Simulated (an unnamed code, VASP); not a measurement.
# CsC8 (P6/mmm): VASP beside the unnamed code, part 2 of 2

Wanted: the spread between two codes on one cell, functional and k mesh. The cell is taken from a series of runs on this material, whose earlier steps may have relaxed, scaled, displaced or heated it; both programs get it as it stands.

VASP 6.6.1 and the unnamed code.

So far: The structure; the unnamed code: relaxation of cell and atoms, PBE.

### Step 3. VASP: relaxation of cell and atoms, PBE

Level of this step: VASP Kohn-Sham DFT of a periodic cell, PBE, VASP PAW PBE potentials, recommended; plane waves and PAW (Cs_sv, C) (VASP).

The same cell, functional, mesh and smearing now go to VASP, with its own data sets.

Lines of VASP's logs that name or quote its potential files are left out.

File INCAR:

```
  ALGO = Normal
  EDIFF = 1E-6
  EDIFFG = -0.01
  ENCUT = 600
  GGA = PE
  IBRION = 2
  ISIF = 3
  ISMEAR = -1
  LASPH = T
  LCHARG = F
  LREAL = F
  LWAVE = F
  NELM = 100
  NSW = 80
  PREC = Accurate
  SIGMA = 0.05
```

File POSCAR:

```
CsC8
1.0
    4.9511965000      0.0000000000      0.0000000000
   -2.4755982000      4.2878619000      0.0000000000
    0.0000000000      0.0000000000      6.0382792000
Cs C
1 8
Direct
    0.0000000000      0.0000000000      0.5000000000
    0.1664700200      0.3329400300      0.0000000000
    0.8335299800      0.1664700200      0.0000000000
    0.3329400300      0.1664700200      0.0000000000
    0.6670599700      0.8335299800      0.0000000000
    0.1664700200      0.8335299800      0.0000000000
    0.8335299800      0.6670599700      0.0000000000
    0.3333333300      0.6666666700      0.0000000000
    0.6666666700      0.3333333300      0.0000000000
```

File KPOINTS:

```
k-points
0
Gamma
  9 9 7
```

The projector-augmented-wave data sets are Cs_sv and C (PBE family, release 64).

On the command line:

```bash
$ mpirun -np 1 vasp_std > vasp.out
```

Numbers of over 12 decimals in the logs are rounded to 6 here.

Output:

```text
[banner, memory and clock lines left out]
POSCAR found type information on POSCAR CsC
 POSCAR found :  2 types and       9 ions
 LDA part: xc-table for (Slater+PW92), standard interpolation
 POSCAR, INCAR and KPOINTS ok, starting setup
 FFT: planning ... GRIDC
 FFT: planning ... GRID_SOFT
 FFT: planning ... GRID
 WAVECAR not read
 entering main loop
N       E                     dE             d eps       ncg     rms          rms(c)
DAV:   1     0.259051886278E+03    0.25905E+03   -0.21294E+04  2400   0.161E+03
DAV:   2    -0.603089055225E+02   -0.31936E+03   -0.31480E+03  3248   0.301E+02
DAV:   3    -0.814384194859E+02   -0.21130E+02   -0.20984E+02  2970   0.865E+01
DAV:   4    -0.817403292942E+02   -0.30191E+00   -0.30107E+00  3102   0.116E+01
DAV:   5    -0.817485344309E+02   -0.82051E-02   -0.82035E-02  3331   0.179E+00    0.126E+01
DAV:   6    -0.768042551648E+02    0.49443E+01   -0.50484E+00  2837   0.133E+01    0.728E+00
DAV:   7    -0.751325347719E+02    0.16717E+01   -0.89095E+00  3220   0.155E+01    0.246E+00
DAV:   8    -0.751441708207E+02   -0.11636E-01   -0.74009E-01  2780   0.433E+00    0.126E+00
DAV:   9    -0.751400365750E+02    0.41342E-02   -0.34563E-02  2867   0.109E+00    0.272E-01
DAV:  10    -0.751378726751E+02    0.21639E-02   -0.96381E-03  3096   0.442E-01    0.947E-02
DAV:  11    -0.751382591534E+02   -0.38648E-03   -0.99929E-04  2668   0.169E-01    0.320E-02
DAV:  12    -0.751382860559E+02   -0.26902E-04   -0.17110E-04  3020   0.606E-02    0.765E-03
DAV:  13    -0.751383001049E+02   -0.14049E-04   -0.20788E-05  2636   0.235E-02    0.483E-03
DAV:  14    -0.751383026339E+02   -0.25290E-05   -0.51169E-06  2503   0.108E-02    0.134E-03
DAV:  15    -0.751383030053E+02   -0.37140E-06   -0.67086E-07  1942   0.469E-03
   1 F= -.75138303E+02 E0= -.75130481E+02  d E =-.751383E+02
[... from here on, the cycles between the ionic steps are left out ...]
   2 F= -.75118603E+02 E0= -.75109998E+02  d E =0.197004E-01
   3 F= -.75148469E+02 E0= -.75140389E+02  d E =-.101665E-01
   4 F= -.75149566E+02 E0= -.75141499E+02  d E =-.109698E-02
   5 F= -.75150582E+02 E0= -.75142555E+02  d E =-.211220E-02
   6 F= -.75150966E+02 E0= -.75142937E+02  d E =-.384448E-03
   7 F= -.75151825E+02 E0= -.75143789E+02  d E =-.124285E-02
   8 F= -.75152251E+02 E0= -.75144208E+02  d E =-.166891E-02
   9 F= -.75152303E+02 E0= -.75144263E+02  d E =-.172135E-02
  10 F= -.75152303E+02 E0= -.75144262E+02  d E =-.172143E-02
  11 F= -.75152316E+02 E0= -.75144277E+02  d E =-.126049E-04
       N       E                     dE             d eps       ncg     rms          rms(c)
DAV:   1    -0.751526620492E+02   -0.34586E-03   -0.12108E-02  2417   0.646E-01    0.733E-02
DAV:   2    -0.751524028077E+02    0.25924E-03   -0.45651E-04  2504   0.106E-01    0.368E-02
DAV:   3    -0.751523311909E+02    0.71617E-04   -0.26452E-04  2806   0.739E-02    0.108E-02
DAV:   4    -0.751523281209E+02    0.30700E-05   -0.14155E-05  2833   0.169E-02    0.364E-03
DAV:   5    -0.751523275050E+02    0.61598E-06   -0.22199E-06  1918   0.790E-03
  12 F= -.75152328E+02 E0= -.75144297E+02  d E =-.244113E-04
[... lines that VASP prints between these steps are left out, but for these:]
 ZBRENT: can't locate minimum, use default step
 ZBRENT: increasing intervall
 ZBRENT: bracketing found
 ZBRENT: interpolating
 ZBRENT: interpolating
 ZBRENT: can't locate minimum, use default step
 reached required accuracy - stopping structural energy minimisation
```

Parts of OUTCAR (step 3):

```text
 ion  position               nearest neighbor table
   1  0.000  0.000  0.500-
   2  0.166  0.333  0.000-   4 1.43   3 1.43   8 1.43
   3  0.834  0.166  0.000-   5 1.43   2 1.43   9 1.43
   4  0.333  0.166  0.000-   2 1.43   6 1.43   9 1.43
   5  0.667  0.834  0.000-   7 1.43   3 1.43   8 1.43
   6  0.166  0.834  0.000-   4 1.43   7 1.43   8 1.43
   7  0.834  0.667  0.000-   5 1.43   6 1.43   9 1.43
   8  0.333  0.667  0.000-   6 1.43   2 1.43   5 1.43
   9  0.667  0.333  0.000-   3 1.43   7 1.43   4 1.43

----------------------------------------------------------------------------------------

  volume of cell :     128.1930

  direct lattice vectors                    reciprocal lattice vectors
     4.951196500  0.000000000  0.000000000     0.201971382  0.116608231  0.000000000
    -2.475598200  4.287861900  0.000000000     0.000000000  0.233216466  0.000000000
     0.000000000  0.000000000  6.038279200     0.000000000  0.000000000  0.165610096

 Following reciprocal coordinates:
            Coordinates               Weight
  0.000000  0.000000  0.000000      1.000000
  0.111111  0.000000  0.000000      6.000000
  0.222222  0.000000  0.000000      6.000000
  0.333333 -0.000000  0.000000      6.000000
  0.444444  0.000000  0.000000      6.000000
  0.111111  0.111111  0.000000      6.000000
  0.222222  0.111111  0.000000     12.000000
  0.333333  0.111111  0.000000     12.000000
  0.444444  0.111111  0.000000      6.000000
  0.222222  0.222222  0.000000      6.000000
[...]
6      -7.2058      2.00000
      7      -7.1796      2.00000
      8      -6.2172      2.00000
      9      -6.1750      2.00000
     10      -6.0020      2.00000
     11      -5.2535      2.00000
     12      -5.2465      2.00000
     13      -4.6714      2.00000
     14      -3.2227      2.00000
     15      -2.7750      2.00000
     16      -2.0065      2.00000
     17      -1.8071      2.00000
     18      -1.2631      2.00000
     19       0.3191      2.00000
     20       0.5951      2.00000
     21       5.4753      0.00000
     22       5.7939      0.00000
     23       5.8688      0.00000
     24       6.8803      0.00000
     25       8.3652      0.00000

 k-point    18 :       0.1111    0.1111    0.1429
  band No.  band energies     occupation
      1     -19.1844      2.00000
      2     -15.7210      2.00000
      3     -11.9948      2.00000
      4     -11.9328      2.00000
      5     -10.6035      2.00000
      6      -9.5028      2.00000
      7      -8.2082      2.00000
      8      -8.1484      2.00000
      9      -6.3447      2.00000
     10      -6.0148      2.00000
     11      -5.9570      2.00000
     12      -3.7857      2.00000
     13      -3.5112      2.00000
     14      -2.9751      2.00000
     15      -2.9614      2.00000
     16      -0.3982      2.00000
     17      -0.0303      2.00000
     18       0.0259      2.00000
     19       0.0662      2.00000
     20       1.0603      2.00000
     21       4.5033      1.53513
     22       4.7877      0.02209
     23       5.7632      0.00000
     24       5.8072      0.00000
     25       6.9574      0.00000

 k-point    19 :       0.2222    0.1111    0.1429
  band No.  band energies     occupation
      1     -19.1786      2.00000
      2     -15.4356      2.00000
      3     -12.9082      2.00000
      4     -12.2940      2.00000
      5     -10.6178      2.00000
      6      -9.0238      2.00000
      7      -7.4166      2.00000
      8      -6.8257      2.00000
      9      -6.2793      2.00000
     10      -6.0810      2.00000
     11      -5.9831      2.00000
     12      -4.6763      2.00000
     13      -3.4902      2.00000
     14      -3.2872      2.00000
     15      -2.6876      2.00000
     16      -1.3401      2.00000
     17      -0.8192      2.00000
     18      -0.5623      2.00000
     19      -0.2130      2.00000
     20       1.2552      2.00000
     21       4.6317      0.40427
     22       5.2073      0.00001
     23       6.3250      0.00000
     24       6.5473      0.00000
     25       7.2364      0.00000

 k-point    20 :       0.3333    0.1111    0.1429
  band No.  band energies     occupation
      1     -19.1735      2.00000
      2     -15.0088      2.00000
      3     -13.7384      2.00000
      4     -12.4973      2.00000
      5     -10.7440      2.00000
      6      -8.2839      2.00000
      7      -6.6500      2.00000
      8      -6.2301      2.00000
      9      -6.1499      2.00000
     10      -6.0096      2.00000
     11      -5.5871      2.00000
     12      -5.3826      2.00000
     13      -4.1788      2.00000
     14      -2.9340      2.00000
     15      -2.5671      2.00000
     16      -2.2796      2.00000
     17      -1.6281      2.00000
     18      -1.1721      2.00000
     19      -0.3754      2.00000
     20       1.3498      2.00000
     21       4.7670      0.03329
     22       5.5976      0.00000
     23       6.5906      0.00000
     24       6.8121      0.00000
     25       8.3256      0.00000

 [... further k-points ...]

------------------------ aborting loop because EDIFF is reached ----------------------------------------

  FORCE on cell =-STRESS in cart. coord.  units (eV):
  Direction    XX          YY          ZZ          XY          YZ          ZX
  --------------------------------------------------------------------------------------
  augment   -17.20030   -17.20029   -17.20565     0.00001    -0.00000    -0.00000
  -------------------------------------------------------------------------------------
  Total        0.0019966      0.0019966     -0.0088854      0.0000000      0.0000000      0.0000000
  in kB        0.0243274      0.0243274     -0.1082655      0.0000000      0.0000000      0.0000000
  external PRESSURE =      -0.0198702 kB  Pullay stress =       0.0000000 kB

 VOLUME and BASIS-vectors are now :
 -----------------------------------------------------------------------------
  energy-cutoff  :      600.00
  volume of cell :      131.49
      direct lattice vectors                 reciprocal lattice vectors
     4.971311612  0.000000000 -0.000000000     0.201154158  0.116136406 -0.000000000
    -2.485655756  4.305282097  0.000000000    -0.000000000  0.232272817 -0.000000000
     0.000000000  0.000000000  6.143606790     0.000000000 -0.000000000  0.162770834

 POSITION                                       TOTAL-FORCE (eV/Angst)
 -----------------------------------------------------------------------------------
      0.00000      0.00000      3.07180        -0.000000      0.000000      0.000000
      0.00000      1.43424      0.00000         0.000000      0.001019      0.000000
      3.72922      0.71712     -0.00000        -0.000882      0.000509      0.000000
      1.24209      0.71712      0.00000         0.000882      0.000509      0.000000
      1.24356      3.58816      0.00000        -0.000882     -0.000509     -0.000000
     -1.24356      3.58816      6.14361         0.000882     -0.000509     -0.000000
      2.48566      2.87104      6.14361        -0.000000     -0.001019     -0.000000
      0.00000      2.87019      6.14361        -0.000000      0.000000      0.000000
      2.48566      1.43509      6.14361        -0.000000     -0.000000      0.000000
 -----------------------------------------------------------------------------------
    total drift:                               -0.000000      0.000000     -0.000000

  FREE ENERGIE OF THE ION-ELECTRON SYSTEM (eV)
  ---------------------------------------------------
  free  energy   TOTEN  =       -75.1523275050 eV

  energy  without entropy=      -75.1362662467  energy(sigma->0) =      -75.14429688

 reached required accuracy - stopping structural energy minimisation

[... 4 further parts left out ...]
```

CONTCAR:

```
CsC8
   1.00000000000000
     4.9713116119398038    0.0000000002332997   -0.0000000000000000
    -2.4856557555647241    4.3052820972386954    0.0000000000000000
     0.0000000000000000    0.0000000000000000    6.1436067896316375
  Cs              C
     1     8
Direct
     0.0000000000000000    0.0000000000000000    0.5000000000000000
     0.1665679354437228    0.3331358608873501    0.0000000000000000
     0.8334320645562433    0.1665679354436210    0.0000000000000000
     0.3331358608874858    0.1665679354437228    0.0000000000000000
     0.6668641391125144    0.8334320645562773    0.0000000000000000
     0.1665679354437567    0.8334320645563790    1.0000000000000000
     0.8334320645562773    0.6668641391126500    1.0000000000000000
     0.3333333300000021    0.6666666699999979    1.0000000000000000
     0.6666666699999979    0.3333333300000021    1.0000000000000000
```

### Step 4. Side by side

Known differences besides the potentials themselves: the cutoff is 420 eV in the unnamed code and 600 eV in VASP; the unnamed code adds a Pulay correction to the stress that steers its cell, VASP none. Total energies have different zeros and are not compared.

Compared:

```
                                         quantity  unnamed   VASP  difference
                                      volume (Å³)  131.41  131.49     -0.06 %
edge a after relaxation, in the typed setting (Å)   4.971   4.971     -0.02 %
edge c after relaxation, in the typed setting (Å)   6.142   6.144     -0.03 %
```

### Step 5. Outcome

```yaml
difference_in_volume_relaxation_of_cell_and_atoms_pbe: -0.063 %
```

In words: The difference in volume is -0.063 % (relaxation of cell and atoms, PBE), within the 1.2 % picked in this series as the mark of a large difference, as far as the stopping tolerances let one tell. How closely two codes agree says nothing of how well the functional describes the real material.

[Lines on the potential files, build, host, timing and source positions are cut from VASP's logs without a mark.]

[Logs are printed without paths, hosts, clocks, repeated set-up lines and the standing remarks that a program may print on its own settings, such as how far it seeks lower states.]

[Hosts, paths, dates, database ids (printed as entryN), source tags and the programs' standing remarks are cut or masked in the printed files.]

[VASP runs that did not converge can be left out without a line of their own.]
